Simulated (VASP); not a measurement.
# YbBi2ClO4 (P4/mmm) in VASP: single point with r2SCAN

Aim: the single point of YbBi2ClO4 with r2SCAN.

All numbers are computed with VASP 6.6.1; they aren't measurements. Logs are shortened: lines on timing, memory, paths and dates and some standing lists are left out, and cuts for length are marked.

## 1. The cell of the first run

Symmetry: P4/mmm, No. 123, tetragonal system. The conventional cell has a = 3.821 Å, b = 3.821 Å, c = 8.842 Å, α = 90.00°, β = 90.00°, γ = 90.00°. Cl (site symmetry 4/mmm) has 8 Bi at 3.33 Å and 8 O at 3.61 Å and 4 Cl at 3.82 Å and 2 Yb at 4.42 Å within 4.5 Å. Within 2.9 Å of Bi (site symmetry 4mm) lie 4 O at 2.22 Å. O (site symmetry 2mm) has 2 Bi at 2.22 Å and 2 Yb at 2.34 Å and 5 O at 2.70 to 2.71 Å within 2.9 Å. Yb (site symmetry 4/mmm) has 8 O at 2.34 Å within 3.1 Å.

## 2. Single point, r2SCAN

The input, POSCAR:

```
YbBi2ClO4
1.0
    3.8210647100      0.0000000000      0.0000000000
    0.0000000000      3.8210647100      0.0000000000
    0.0000000000      0.0000000000      8.8420342000
Cl Bi O Yb
1 2 4 1
Direct
    0.0000000000      0.0000000000      0.5000000000
    0.5000000000      0.5000000000      0.7194000000
    0.5000000000      0.5000000000      0.2806000000
    0.5000000000      0.0000000000      0.8470000000
    0.0000000000      0.5000000000      0.8470000000
    0.5000000000      0.0000000000      0.1530000000
    0.0000000000      0.5000000000      0.1530000000
    0.0000000000      0.0000000000      0.0000000000
```

The input, INCAR.step1:

```
SYSTEM = YbBi2ClO4
ALGO = All
EDIFF = 1E-5
ENCUT = 880
GGA = PE
GGA_COMPAT = .FALSE.
ISEARCH = 1
ISMEAR = 1
KPAR = 4
LASPH = .TRUE.
LCHARG = .FALSE.
LMAXMIX = 6
LREAL = .FALSE.
LWAVE = .TRUE.
NBANDS = 52
NELM = 300
PREC = Accurate
SIGMA = 0.0326
```

The input, INCAR.step2:

```
SYSTEM = YbBi2ClO4
ALGO = All
EDIFF = 1E-6
ENCUT = 880
GGA_COMPAT = .FALSE.
ISEARCH = 1
ISIF = 2
ISMEAR = 1
ISTART = 1
KPAR = 4
LASPH = .TRUE.
LCHARG = .FALSE.
LMAXMIX = 6
LMIXTAU = .TRUE.
LREAL = .FALSE.
LWAVE = .FALSE.
METAGGA = R2SCAN
NBANDS = 52
NELM = 300
PREC = Accurate
SIGMA = 0.0326
```

The input, KPOINTS:

```
k-points
0
G
  6 6 3
  0 0 0
```

Potentials or basis: VASP PAW PBE potentials, release 64 (Cl, Bi_d, O, Yb).

Command:

```bash
> cat potpaw_PBE.64/Cl/POTCAR potpaw_PBE.64/Bi_d/POTCAR potpaw_PBE.64/O/POTCAR potpaw_PBE.64/Yb/POTCAR > POTCAR
> cp INCAR.step1 INCAR
> mpirun -np 4 vasp_std > vasp.out
> cp INCAR.step2 INCAR
> mpirun -np 4 vasp_std > vasp.out
```

OUTCAR:

```text
SYSTEM = YbBi2ClO4
   EDIFF = 1E-6
   ENCUT = 880
   ISIF = 2
   ISMEAR = 1
   ISTART = 1
   LASPH = .TRUE.
   LREAL = .FALSE.
   METAGGA = R2SCAN
   NELM = 300
   PREC = Accurate

 ion  position               nearest neighbor table
   1  0.000  0.000  0.500-
   2  0.500  0.500  0.719-   4 2.22   5 2.22   4 2.22   5 2.22   8 3.67   8 3.67   8 3.67   8 3.67
                             3 3.88
   3  0.500  0.500  0.281-   6 2.22   7 2.22   6 2.22   7 2.22   8 3.67   8 3.67   8 3.67   8 3.67
                             2 3.88
   4  0.500  0.000  0.847-   2 2.22   2 2.22   8 2.34   8 2.34
   5  0.000  0.500  0.847-   2 2.22   2 2.22   8 2.34   8 2.34
   6  0.500  0.000  0.153-   3 2.22   3 2.22   8 2.34   8 2.34
   7  0.000  0.500  0.153-   3 2.22   3 2.22   8 2.34   8 2.34
   8  0.000  0.000  0.000-   4 2.34   5 2.34   6 2.34   7 2.34   5 2.34   7 2.34   4 2.34   6 2.34
                             2 3.67   3 3.67   2 3.67   3 3.67   2 3.67   3 3.67   2 3.67   3 3.67

  LATTYP: Found a simple tetragonal cell.
 ALAT       =     3.8210647100
 C/A-ratio  =     2.3140236743

  Lattice vectors:

 A1 = (   3.8210647100,   0.0000000000,   0.0000000000)
 A2 = (   0.0000000000,   3.8210647100,   0.0000000000)
 A3 = (   0.0000000000,   0.0000000000,   8.8420342000)

Analysis of symmetry for initial positions (statically):
=====================================================================
 Subroutine PRICEL returns:
 Original cell was already a primitive cell.

 Routine SETGRP: Setting up the symmetry group for a
 simple tetragonal supercell.

 Subroutine GETGRP returns: Found 16 space group operations
 (whereof 16 operations were pure point group operations)
 out of a pool of 16 trial point group operations.

The static configuration has the point symmetry D_4h.

Analysis of symmetry for dynamics (positions and initial velocities):
=====================================================================
 Subroutine PRICEL returns:
 Original cell was already a primitive cell.

 Routine SETGRP: Setting up the symmetry group for a
 simple tetragonal supercell.

 Subroutine GETGRP returns: Found 16 space group operations
 (whereof 16 operations were pure point group operations)
 out of a pool of 16 trial point group operations.

The dynamic configuration has the point symmetry D_4h.

 Subroutine INISYM returns: Found 16 space group operations
 (whereof 16 operations are pure point group operations),
 and found     1 'primitive' translations

----------------------------------------------------------------------------------------

                                     Primitive cell

  volume of cell :     129.0984

  direct lattice vectors                    reciprocal lattice vectors
     3.821064710  0.000000000  0.000000000     0.261707162  0.000000000  0.000000000
     0.000000000  3.821064710  0.000000000     0.000000000  0.261707162  0.000000000
     0.000000000  0.000000000  8.842034200     0.000000000  0.000000000  0.113096147

  length of vectors
     3.821064710  3.821064710  8.842034200     0.261707162  0.261707162  0.113096147

  position of ions in fractional coordinates (direct lattice)
     0.000000000  0.000000000  0.500000000
     0.500000000  0.500000000  0.719400000
     0.500000000  0.500000000  0.280600000
     0.500000000  0.000000000  0.847000000
     0.000000000  0.500000000  0.847000000
     0.500000000  0.000000000  0.153000000
     0.000000000  0.500000000  0.153000000
     0.000000000  0.000000000  0.000000000

  ion indices of the primitive-cell ions
   primitive index   ion index
                 1           1
                 2           2
                 3           3
                 4           4
                 5           5
                 6           6
                 7           7
                 8           8

----------------------------------------------------------------------------------------

 KPOINTS: k-points

Automatic generation of k-mesh.
 Grid dimensions read from file:
 generate k-points for:    6    6    3

 Generating k-lattice:

  Cartesian coordinates                     Fractional coordinates (reciprocal lattice)
     0.043617860  0.000000000  0.000000000     0.166666667  0.000000000  0.000000000
     0.000000000  0.043617860  0.000000000     0.000000000  0.166666667  0.000000000
     0.000000000  0.000000000  0.037698716     0.000000000  0.000000000  0.333333333

  Length of vectors
     0.043617860  0.043617860  0.037698716

  Shift w.r.t. Gamma in fractional coordinates (k-lattice)
     0.000000000  0.000000000  0.000000000

 Subroutine IBZKPT returns following result:
 ===========================================

 Found     20 irreducible k-points:

 Following reciprocal coordinates:
            Coordinates               Weight
  0.000000  0.000000  0.000000      1.000000
  0.166667  0.000000  0.000000      4.000000
  0.333333  0.000000  0.000000      4.000000
  0.500000  0.000000  0.000000      2.000000
  0.166667  0.166667  0.000000      4.000000
  0.333333  0.166667  0.000000      8.000000
[... 12 lines left out ...]
  0.500000  0.333333  0.333333      8.000000
  0.500000  0.500000  0.333333      2.000000
   k-points           NKPTS =     20   k-points in BZ     NKDIM =     20   number of bands    NBANDS=     52
   number of dos      NEDOS =    301   number of ions     NIONS =      8
   total plane-waves  NPLWV = 144000
   dimension x,y,z NGX =    40 NGY =   40 NGZ =   90
   dimension x,y,z NGXF=    80 NGYF=   80 NGZF=  180
   ions per type =               1   2   4   1
   NGX,Y,Z   is equivalent  to a cutoff of  17.40, 17.40, 16.92 a.u.
   NGXF,Y,Z  is equivalent  to a cutoff of  34.81, 34.81, 33.84 a.u.
 SYSTEM =  YbBi2ClO4
   PREC   = accura    normal or accurate (medium, high low for compatibility)
   ISTART =      1    job   : 0-new  1-cont  2-samecut
   ICHARG =      0    charge: 1-file 2-atom 10-const
   ISPIN  =      1    spin polarized calculation?
   LNONCOLLINEAR =      F non collinear calculations
   LSORBIT =      F    spin-orbit coupling
   LASPH  =      T    aspherical Exc in radial PAW
   ENCUT  =  880.0 eV  64.68 Ry    8.04 a.u.   9.24  9.24 21.39*2*pi/ulx,y,z
   NELM   =    300;   NELMIN=  2; NELMDL=  0     # of ELM steps
   EDIFF  = 0.1E-05   stopping-criterion for ELM
   LREAL  =      F    real-space projection
   EDIFFG = 0.1E-04   stopping-criterion for IOM
   NSW    =      0    number of steps for IOM
   IBRION =     -1    ionic relax: 0-MD 1-quasi-New 2-CG
   NFREE  =      0    steps in history (QN), initial steepest desc. (CG)
   ISIF   =      2    stress and relaxation
   ISYM   =      2    0-nonsym 1-usesym 2-fastsym
   POTIM  = 0.5000    time-step for ionic-motion
   TEBEG  =    0.0;   TEEND  =   0.0 temperature during run
   PSTRESS=    0.0 pullay stress
   NELECT =      85.0000    total number of electrons
   NUPDOWN=      -1.0000    fix difference up-down
   EMIN   =  10.00;   EMAX   =-10.00  energy-range for DOS
   EFERMI =   0.00;   METHOD = LEGACY
   ISMEAR =     1;   SIGMA  =   0.03  broadening in eV -4-tet -1-fermi 0-gaus
   EFERMI_NEDOS =   21; number of points for ismear=-14 and -15
   IALGO  =     58    algorithm
   IMIX   =      4    mixing-type and parameters
     AMIX     =   0.40;   BMIX     =  1.00
     AMIX_MAG =   1.60;   BMIX_MAG =  1.00
  volume/ion in A,a.u.               =      16.14       108.90
  Fermi-wavevector in a.u.,A,eV,Ry     =   1.424210  2.691367 27.597720  2.028375
  Thomas-Fermi vector in A             =   2.544726
   LORBIT       =      0    0 simple, 1 ext, 2 COOP (PROOUT), +10 PAW based schemes
   METAGGA = R2SCAN    functional components
   LHFCALC =     F    Hartree Fock is set to
   AEXX    =    0.0000 exact exchange contribution
   IVDW    =     0    specifies the selected vdW correction
   LEPSILON=     F    determine dielectric tensor
   LRPA    =     F    only Hartree local field effects (RPA)
 non-spin polarized calculation
 Methfessel and Paxton  Order N= 1 SIGMA  =   0.03
  energy-cutoff  :      880.00
  volume of cell :      129.10
 maximum number of plane-waves:      7706
 NGX is ok and might be reduce to    40
   NGX = 19   NGY = 19   NGZ = 43

 number of electron      85.0000003 magnetization

 Free energy of the ion-electron system (eV)
  ---------------------------------------------------
  ext. energy  EPLUGINS =         0.00000000
  ---------------------------------------------------
  free energy    TOTEN  =      -198.73253693 eV

  energy without entropy =     -198.73047619  energy(sigma->0) =     -198.73185002

 E-fermi :   4.7172     XC(G=0): -11.3627

 val. band max:        4.7136049016   @ k =   0.0000   0.0000   0.3333
 cond. band min:       4.7180354311   @ k =   0.1667   0.1667   0.0000
 fundamental gap:      0.0044305295
 Fermi energy:         4.7172037631

 k-point     1 :       0.0000    0.0000    0.0000
  band No.  band energies     occupation
      1     -47.4493      2.00000
      2     -19.2245      2.00000
      3     -18.8309      2.00000
      4     -18.8309      2.00000
      5     -18.5315      2.00000
      6     -18.5245      2.00000
[... 44 lines left out ...]
     51      12.0568      0.00000
     52      12.1813      0.00000

 k-point     2 :       0.1667    0.0000    0.0000
  band No.  band energies     occupation
      1     -47.4481      2.00000
      2     -19.1953      2.00000
      3     -18.9644      2.00000
      4     -18.8266      2.00000
      5     -18.5030      2.00000
      6     -18.4856      2.00000
[... 44 lines left out ...]
     51      12.2204      0.00000
     52      12.7009      0.00000

 k-point     3 :       0.3333    0.0000    0.0000
  band No.  band energies     occupation
      1     -47.4457      2.00000
      2     -19.1894      2.00000
      3     -19.1393      2.00000
      4     -18.8178      2.00000
      5     -18.4496      2.00000
      6     -18.4434      2.00000
[... 44 lines left out ...]
     51      12.3328      0.00000
     52      13.8340      0.00000
[... 826 lines left out ...]
 k-point    19 :       0.5000    0.3333    0.3333
  band No.  band energies     occupation
      1     -47.4410      2.00000
      2     -19.2962      2.00000
      3     -19.1965      2.00000
      4     -18.9653      2.00000
      5     -18.4166      2.00000
      6     -18.4031      2.00000
[... 44 lines left out ...]
     51      12.1278      0.00000
     52      13.8793      0.00000

 k-point    20 :       0.5000    0.5000    0.3333
  band No.  band energies     occupation
      1     -47.4398      2.00000
      2     -19.2986      2.00000
      3     -19.2986      2.00000
      4     -18.9057      2.00000
      5     -18.4326      2.00000
      6     -18.4326      2.00000
[... 44 lines left out ...]
     51      12.8064      0.00000
     52      14.2350      0.00000

------------------------ aborting loop because EDIFF is reached ----------------------------------------

  FORCE on cell =-STRESS in cart. coord.  units (eV):
  Direction    XX          YY          ZZ          XY          YZ          ZX
  --------------------------------------------------------------------------------------
  -------------------------------------------------------------------------------------
  Total        1.7831300      1.7831300      1.6793113      0.0000000      0.0000000      0.0000000
  in kB       22.1295519     22.1295519     20.8411088      0.0000000      0.0000000      0.0000000
  external PRESSURE =      21.7000709 kB  Pullay stress =       0.0000000 kB

 VOLUME and BASIS-vectors are now :
 -----------------------------------------------------------------------------
  energy-cutoff  :      880.00
  volume of cell :      129.10
      direct lattice vectors                 reciprocal lattice vectors
     3.821064710  0.000000000  0.000000000     0.261707162  0.000000000  0.000000000
     0.000000000  3.821064710  0.000000000     0.000000000  0.261707162  0.000000000
     0.000000000  0.000000000  8.842034200     0.000000000  0.000000000  0.113096147

 POSITION                                       TOTAL-FORCE (eV/Angst)
 -----------------------------------------------------------------------------------
      0.00000      0.00000      4.42102        -0.000000     -0.000000      0.000000
      1.91053      1.91053      6.36096        -0.000000      0.000000      0.075117
      1.91053      1.91053      2.48107         0.000000     -0.000000     -0.075117
      1.91053      0.00000      7.48920        -0.000000     -0.000000     -0.107731
      0.00000      1.91053      7.48920        -0.000000     -0.000000     -0.107731
      1.91053      0.00000      1.35283         0.000000     -0.000000      0.107731
      0.00000      1.91053      1.35283        -0.000000     -0.000000      0.107731
      0.00000      0.00000      0.00000        -0.000000     -0.000000      0.000000
 -----------------------------------------------------------------------------------
    total drift:                               -0.000000      0.000000      0.000000

  FREE ENERGIE OF THE ION-ELECTRON SYSTEM (eV)
  ---------------------------------------------------
  free  energy   TOTEN  =      -198.7325369327 eV

  energy  without entropy=     -198.7304775187  energy(sigma->0) =     -198.73185046
```

It took 38 min on 4 MPI ranks of Intel Xeon Platinum 8259CL at 2.50GHz (Skylake/Cascade Lake), shared host; peak memory 0.87 GiB.

Results:

```
Free energy            : -198.7325 eV
Pressure               : 2.2 GPa
Largest force          : 0.108 eV/Å
Band gap on the k mesh : zero (an odd number of electrons rules out a gap without spin polarisation)
```

Forces in eV/Å, atoms in the order of the input:
```
Cl   0.000  0.000  0.000
Bi   0.000  0.000  0.075
Bi   0.000  0.000 -0.075
O    0.000  0.000 -0.108
O    0.000  0.000 -0.108
O    0.000  0.000  0.108
O    0.000  0.000  0.108
Yb   0.000  0.000  0.000
```

Stress tensor (GPa, compression positive):
```
2.21 0.00 0.00
0.00 2.21 0.00
0.00 0.00 2.08
```

Caveat: the PAW data sets were made with another functional, which shifts forces and pressure a little; spin-orbit coupling is left out, which moves the levels of the heavy elements; an odd number of electrons without spin polarisation forces a metal; a magnetic or distorted state may lie lower. Spin polarisation is off, so any magnetic state and its effect on volume and gap are missing.
